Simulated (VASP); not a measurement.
# CsCa7F16 (a cell with a defect) (Fluorite) in VASP: a series of runs

The runs below take CsCa7F16 (a cell with a defect) (Fluorite) through electric field gradients, with r2SCAN, PBE.

Everything below comes from runs of VASP 6.6.1. Logs are shortened: lines on timing, memory, paths and dates and some standing lists are left out, and cuts for length are marked.

## 1. The crystal as given

The cell holds a defect, 24 atoms: a = 7.724 Å, b = 7.724 Å, c = 7.724 Å, α = 60.00°, β = 60.00°, γ = 60.00°.

## 2. Electric field gradients, r2SCAN

Input file POSCAR:

```
CsCa7F16
1.0
    0.0000000000      5.4620000000      5.4620000000
    5.4620000000      0.0000000000      5.4620000000
    5.4620000000      5.4620000000      0.0000000000
Cs Ca F
1 7 16
Direct
    0.0000000000      0.0000000000      0.0000000000
    0.0000000000      0.0000000000      0.5000000000
    0.0000000000      0.5000000000      0.0000000000
    0.0000000000      0.5000000000      0.5000000000
    0.5000000000      0.0000000000      0.0000000000
    0.5000000000      0.0000000000      0.5000000000
    0.5000000000      0.5000000000      0.0000000000
    0.5000000000      0.5000000000      0.5000000000
    0.1410544874      0.1410544874      0.1410544874
    0.1410544874      0.1410544874      0.5768365379
    0.1410544874      0.5768365379      0.1410544874
    0.1363215862      0.6212261379      0.6212261379
    0.5768365379      0.1410544874      0.1410544874
    0.6212261379      0.1363215862      0.6212261379
    0.6212261379      0.6212261379      0.1363215862
    0.6212261379      0.6212261379      0.6212261379
    0.3787738621      0.3787738621      0.3787738621
    0.3787738621      0.3787738621      0.8636784138
    0.3787738621      0.8636784138      0.3787738621
    0.4231634621      0.8589455126      0.8589455126
    0.8636784138      0.3787738621      0.3787738621
    0.8589455126      0.4231634621      0.8589455126
    0.8589455126      0.8589455126      0.4231634621
    0.8589455126      0.8589455126      0.8589455126
```

Input file INCAR.step1:

```
ALGO = Normal
EDIFF = 1E-4
ENCUT = 520
GGA = PE
ISMEAR = -1
LASPH = T
LCHARG = F
LREAL = Auto
LWAVE = T
NBANDS = 114
NELECT = 192.0
NELM = 100
PREC = Accurate
SIGMA = 0.01
```

Input file INCAR.step2:

```
ALGO = Normal
EDIFF = 1E-8
ENCUT = 520
ISIF = 2
ISMEAR = -1
ISTART = 1
LASPH = T
LCHARG = F
LEFG = T
LMIXTAU = T
LREAL = Auto
LWAVE = F
METAGGA = R2SCAN
NBANDS = 114
NELECT = 192.0
NELM = 100
PREC = Accurate
SIGMA = 0.01
```

Input file KPOINTS:

```
k-points
0
Gamma
  3 3 3
```

Potentials or basis: VASP PAW PBE potentials, release 64 (Cs_sv, Ca_sv, F).

Started as:

```sh
cat potpaw_PBE.64/Cs_sv/POTCAR potpaw_PBE.64/Ca_sv/POTCAR potpaw_PBE.64/F/POTCAR > POTCAR
cp INCAR.step1 INCAR
mpirun -np 1 vasp_std > vasp.out
cp INCAR.step2 INCAR
mpirun -np 1 vasp_std > vasp.out
```

OUTCAR:

```text
EDIFF = 1E-8
   ENCUT = 520
   ISIF = 2
   ISMEAR = -1
   ISTART = 1
   LASPH = T
   LREAL = Auto
   METAGGA = R2SCAN
   NELECT = 192.0
   NELM = 100
   PREC = Accurate

 ion  position               nearest neighbor table
   1  0.000  0.000  0.000-
   2  0.000  0.000  0.500-   9 2.28  24 2.28  23 2.28  10 2.28  19 2.39  21 2.39  12 2.39  14 2.39

   3  0.000  0.500  0.000-   9 2.28  24 2.28  22 2.28  11 2.28  18 2.39  21 2.39  12 2.39  15 2.39

   4  0.000  0.500  0.500-  10 2.28  11 2.28  22 2.28  23 2.28  12 2.39  21 2.39  17 2.39  16 2.39
[... 11 lines left out ...]
  11  0.141  0.577  0.141-   4 2.28   7 2.28   3 2.28
  12  0.136  0.621  0.621-   8 2.29   4 2.39   2 2.39   3 2.39
  13  0.577  0.141  0.141-   6 2.28   7 2.28   5 2.28
  14  0.621  0.136  0.621-   8 2.29   6 2.39   2 2.39   5 2.39
  15  0.621  0.621  0.136-   8 2.29   7 2.39   3 2.39   5 2.39
  16  0.621  0.621  0.621-   8 2.29   6 2.39   7 2.39   4 2.39
  17  0.379  0.379  0.379-   8 2.29   6 2.39   7 2.39   4 2.39
  18  0.379  0.379  0.864-   8 2.29   7 2.39   3 2.39   5 2.39
  19  0.379  0.864  0.379-   8 2.29   6 2.39   2 2.39   5 2.39
  20  0.423  0.859  0.859-   6 2.28   7 2.28   5 2.28
  21  0.864  0.379  0.379-   8 2.29   4 2.39   2 2.39   3 2.39
  22  0.859  0.423  0.859-   4 2.28   7 2.28   3 2.28
  23  0.859  0.859  0.423-   4 2.28   6 2.28   2 2.28
  24  0.859  0.859  0.859-   2 2.28   3 2.28   5 2.28

  LATTYP: Found a face centered cubic cell.
 ALAT       =    10.9240000000

  Lattice vectors:

 A1 = (   0.0000000000,   5.4620000000,   5.4620000000)
 A2 = (   5.4620000000,   0.0000000000,   5.4620000000)
 A3 = (   5.4620000000,   5.4620000000,   0.0000000000)

Analysis of symmetry for initial positions (statically):
=====================================================================
 Subroutine PRICEL returns:
 Original cell was already a primitive cell.

 Routine SETGRP: Setting up the symmetry group for a
 face centered cubic supercell.

 Subroutine GETGRP returns: Found 48 space group operations
 (whereof 48 operations were pure point group operations)
 out of a pool of 48 trial point group operations.

The static configuration has the point symmetry O_h .

Analysis of symmetry for dynamics (positions and initial velocities):
=====================================================================
 Subroutine PRICEL returns:
 Original cell was already a primitive cell.

 Routine SETGRP: Setting up the symmetry group for a
 face centered cubic supercell.

 Subroutine GETGRP returns: Found 48 space group operations
 (whereof 48 operations were pure point group operations)
 out of a pool of 48 trial point group operations.

The dynamic configuration has the point symmetry O_h .

 Subroutine INISYM returns: Found 48 space group operations
 (whereof 48 operations are pure point group operations),
 and found     1 'primitive' translations

----------------------------------------------------------------------------------------

                                     Primitive cell

  volume of cell :     325.9005

  direct lattice vectors                    reciprocal lattice vectors
     0.000000000  5.462000000  5.462000000    -0.091541560  0.091541560  0.091541560
     5.462000000  0.000000000  5.462000000     0.091541560 -0.091541560  0.091541560
     5.462000000  5.462000000  0.000000000     0.091541560  0.091541560 -0.091541560

  length of vectors
     7.724434478  7.724434478  7.724434478     0.158554633  0.158554633  0.158554633

  position of ions in fractional coordinates (direct lattice)
     0.000000000  0.000000000  0.000000000
     0.000000000  0.000000000  0.500000000
     0.000000000  0.500000000  0.000000000
     0.000000000  0.500000000  0.500000000
     0.500000000  0.000000000  0.000000000
     0.500000000  0.000000000  0.500000000
[... 16 lines left out ...]
     0.858945513  0.858945513  0.423163462
     0.858945513  0.858945513  0.858945513

  ion indices of the primitive-cell ions
   primitive index   ion index
                 1           1
                 2           2
                 3           3
[... 79 lines left out ...]
   ISYM   =      2    0-nonsym 1-usesym 2-fastsym
   POTIM  = 0.5000    time-step for ionic-motion
   TEBEG  =    0.0;   TEEND  =   0.0 temperature during run
   PSTRESS=    0.0 pullay stress
   NELECT =     192.0000    total number of electrons
   NUPDOWN=      -1.0000    fix difference up-down
   EMIN   =  10.00;   EMAX   =-10.00  energy-range for DOS
   EFERMI =   0.00;   METHOD = LEGACY
   ISMEAR =    -1;   SIGMA  =   0.01  broadening in eV -4-tet -1-fermi 0-gaus
   EFERMI_NEDOS =   21; number of points for ismear=-14 and -15
   IALGO  =     38    algorithm
   IMIX   =      4    mixing-type and parameters
     AMIX     =   0.40;   BMIX     =  1.00
     AMIX_MAG =   1.60;   BMIX_MAG =  1.00
  volume/ion in A,a.u.               =      13.58        91.64
  Fermi-wavevector in a.u.,A,eV,Ry     =   1.372398  2.593457 25.626266  1.883477
  Thomas-Fermi vector in A             =   2.498009
   LORBIT       =      0    0 simple, 1 ext, 2 COOP (PROOUT), +10 PAW based schemes
   METAGGA = R2SCAN    functional components
   LHFCALC =     F    Hartree Fock is set to
   AEXX    =    0.0000 exact exchange contribution
   IVDW    =     0    specifies the selected vdW correction
   LEPSILON=     F    determine dielectric tensor
   LRPA    =     F    only Hartree local field effects (RPA)
 non-spin polarized calculation
  energy-cutoff  :      520.00
  volume of cell :      325.90
 maximum number of plane-waves:      8801
 NGX is ok and might be reduce to    60
   NGX = 29   NGY = 29   NGZ = 29

 number of electron     191.9999996 magnetization

 Free energy of the ion-electron system (eV)
  ---------------------------------------------------
  ext. energy  EPLUGINS =         0.00000000
  ---------------------------------------------------
  free energy    TOTEN  =      -217.50899806 eV

  energy without entropy =     -217.50899806  energy(sigma->0) =     -217.50899806

 E-fermi :  -0.7548     XC(G=0): -10.4557

 val. band max:       -1.0905771606   @ k =  -0.3333   0.3333   0.0000
 cond. band min:       6.5850995735   @ k =   0.0000   0.0000   0.0000
 fundamental gap:      7.6756767341
 Fermi energy:        -0.7547583144

 k-point     1 :       0.0000    0.0000    0.0000
  band No.  band energies     occupation
      1     -38.5989      2.00000
      2     -38.5725      2.00000
      3     -38.5725      2.00000
      4     -38.5725      2.00000
      5     -38.5597      2.00000
      6     -38.5597      2.00000
[... 433 lines left out ...]
    107       8.9674      0.00000
    108       8.9709      0.00000
 [bands above 108 left out]

------------------------ aborting loop because EDIFF is reached ----------------------------------------

  FORCE on cell =-STRESS in cart. coord.  units (eV):
  Direction    XX          YY          ZZ          XY          YZ          ZX
  --------------------------------------------------------------------------------------
  -------------------------------------------------------------------------------------
  Total       20.1755405     20.1755405     20.1755405      0.0000000      0.0000000      0.0000000
  in kB       99.1860689     99.1860689     99.1860689      0.0000000      0.0000000      0.0000000
  external PRESSURE =      99.1860689 kB  Pullay stress =       0.0000000 kB

 VOLUME and BASIS-vectors are now :
 -----------------------------------------------------------------------------
  energy-cutoff  :      520.00
  volume of cell :      325.90
      direct lattice vectors                 reciprocal lattice vectors
     0.000000000  5.462000000  5.462000000    -0.091541560  0.091541560  0.091541560
     5.462000000  0.000000000  5.462000000     0.091541560 -0.091541560  0.091541560
     5.462000000  5.462000000  0.000000000     0.091541560  0.091541560 -0.091541560

 POSITION                                       TOTAL-FORCE (eV/Angst)
 -----------------------------------------------------------------------------------
      0.00000      0.00000      0.00000         0.000000     -0.000000      0.000000
      2.73100      2.73100      0.00000        -0.000000      0.000000      0.000000
      2.73100      0.00000      2.73100         0.000000     -0.000000      0.000000
      5.46200      2.73100      2.73100         0.000000      0.000000      0.000000
      0.00000      2.73100      2.73100         0.000000      0.000000     -0.000000
      2.73100      5.46200      2.73100         0.000000      0.000000      0.000000
[... 16 lines left out ...]
      7.00288      7.00288      9.38312         0.043651      0.043651     -0.043651
      9.38312      9.38312      9.38312        -0.043651     -0.043651     -0.043651
 -----------------------------------------------------------------------------------
    total drift:                                0.000000      0.000000      0.000000

  FREE ENERGIE OF THE ION-ELECTRON SYSTEM (eV)
  ---------------------------------------------------
  free  energy   TOTEN  =      -217.5089980623 eV

  energy  without entropy=     -217.5089980623  energy(sigma->0) =     -217.50899806

 Electric field gradients (V/A^2)
---------------------------------------------------------------------
 ion       V_xx      V_yy      V_zz      V_xy      V_xz      V_yz
---------------------------------------------------------------------
   1       0.000     0.000    -0.000     0.001     0.001     0.001
   2      11.338    11.338   -22.676    -5.150    -0.000    -0.000
   3      11.338   -22.676    11.338    -0.000    -5.150    -0.000
   4     -22.676    11.338    11.338    -0.000    -0.000     5.149
   5     -22.676    11.338    11.338    -0.000    -0.000    -5.150
   6      11.338   -22.676    11.338    -0.000     5.149    -0.000
[... 16 lines left out ...]
  23       0.001     0.001    -0.001   -11.895    11.894    11.894
  24       0.000    -0.000    -0.000   -11.897   -11.897   -11.897
---------------------------------------------------------------------

 Electric field gradients after diagonalization (V/A^2)
 (convention: |V_zz| > |V_xx| > |V_yy|)
----------------------------------------------------------------------
 ion       V_xx      V_yy      V_zz     asymmetry (V_yy - V_xx)/ V_zz
----------------------------------------------------------------------
   1      -0.001    -0.001     0.002       0.000
   2      16.487     6.188   -22.676       0.454
   3      16.487     6.188   -22.676       0.454
   4      16.487     6.189   -22.676       0.454
   5      16.487     6.188   -22.676       0.454
   6      16.487     6.189   -22.676       0.454
[... 16 lines left out ...]
  23      11.896    11.893   -23.788       0.000
  24      11.897    11.897   -23.794       0.000
----------------------------------------------------------------------

           NMR quadrupolar parameters

 Cq : quadrupolar parameter    Cq=e*Q*V_zz/h
 eta: asymmetry parameters     (V_yy - V_xx)/ V_zz
 Q  : nuclear electric quadrupole moment in mb (millibarn)
----------------------------------------------------------------------
 ion       Cq(MHz)       eta       Q (mb)
----------------------------------------------------------------------
   1       0.000       0.000       1.000
   2      -0.055       0.454       1.000
   3      -0.055       0.454       1.000
   4      -0.055       0.454       1.000
   5      -0.055       0.454       1.000
   6      -0.055       0.454       1.000
[... 16 lines left out ...]
  23      -0.058       0.000       1.000
  24      -0.058       0.000       1.000
----------------------------------------------------------------------
```

Wall time 17 min (1 thread of AMD EPYC 9R45 (Zen 5), shared host); peak memory 0.58 GiB.

What came out:

* Free energy: -217.5090 eV
* Largest force: 0.076 eV/Å
* Band gap on the k mesh: 7.68 eV, indirect (least direct gap 7.71 eV)

Forces in eV/Å, atoms in the order of the input:
```
Cs   0.000  0.000  0.000
Ca   0.000  0.000  0.000
Ca   0.000  0.000  0.000
Ca   0.000  0.000  0.000
Ca   0.000  0.000  0.000
Ca   0.000  0.000  0.000
Ca   0.000  0.000  0.000
Ca   0.000  0.000  0.000
F    0.044  0.044  0.044
F   -0.044 -0.044  0.044
F   -0.044  0.044 -0.044
F    0.016 -0.016 -0.016
F    0.044 -0.044 -0.044
F   -0.016  0.016 -0.016
F   -0.016 -0.016  0.016
F    0.016  0.016  0.016
F   -0.016 -0.016 -0.016
F    0.016  0.016 -0.016
F    0.016 -0.016  0.016
F   -0.044  0.044  0.044
F   -0.016  0.016  0.016
F    0.044 -0.044  0.044
F    0.044  0.044 -0.044
F   -0.044 -0.044 -0.044
```

Levels at points of the mesh, in eV from the valence-band top:
```
           k point  band 93  band 94  band 95  band 96  band 97  band 98  band 99  band 100
(0.00, 0.00, 0.00)    -0.15    -0.03    -0.03    -0.03     7.68     8.00     8.00      9.69
```

Electric field gradients, principal values (V/Å²):
```csv
atom,Vxx,Vyy,Vzz
1 Cs,-0.001,-0.001,0.002
2 Ca,6.188,16.487,-22.676
3 Ca,6.188,16.487,-22.676
4 Ca,6.189,16.487,-22.676
5 Ca,6.188,16.487,-22.676
6 Ca,6.189,16.487,-22.676
7 Ca,6.189,16.487,-22.676
8 Ca,0.000,0.000,-0.001
9 F,11.897,11.897,-23.794
10 F,11.893,11.896,-23.788
11 F,11.893,11.896,-23.788
12 F,6.983,6.986,-13.969
13 F,11.893,11.896,-23.788
14 F,6.983,6.986,-13.969
15 F,6.983,6.986,-13.969
16 F,6.980,6.980,-13.961
17 F,6.980,6.980,-13.961
18 F,6.983,6.986,-13.969
19 F,6.983,6.986,-13.969
20 F,11.893,11.896,-23.788
21 F,6.983,6.986,-13.969
22 F,11.893,11.896,-23.788
23 F,11.893,11.896,-23.788
24 F,11.897,11.897,-23.794
```

Caveat: the cell carries a net charge on a neutralising background, which shifts energy and pressure; the cell is charged against a uniform background, so pressure and absolute levels hang on convention; the PAW data sets were made with another functional, which shifts forces and pressure a little; spin-orbit coupling is left out, which moves the levels of the heavy elements. r2SCAN opens gaps a little over a GGA but as a rule still falls short of measured ones.

(Continued in part 2 of 2.)
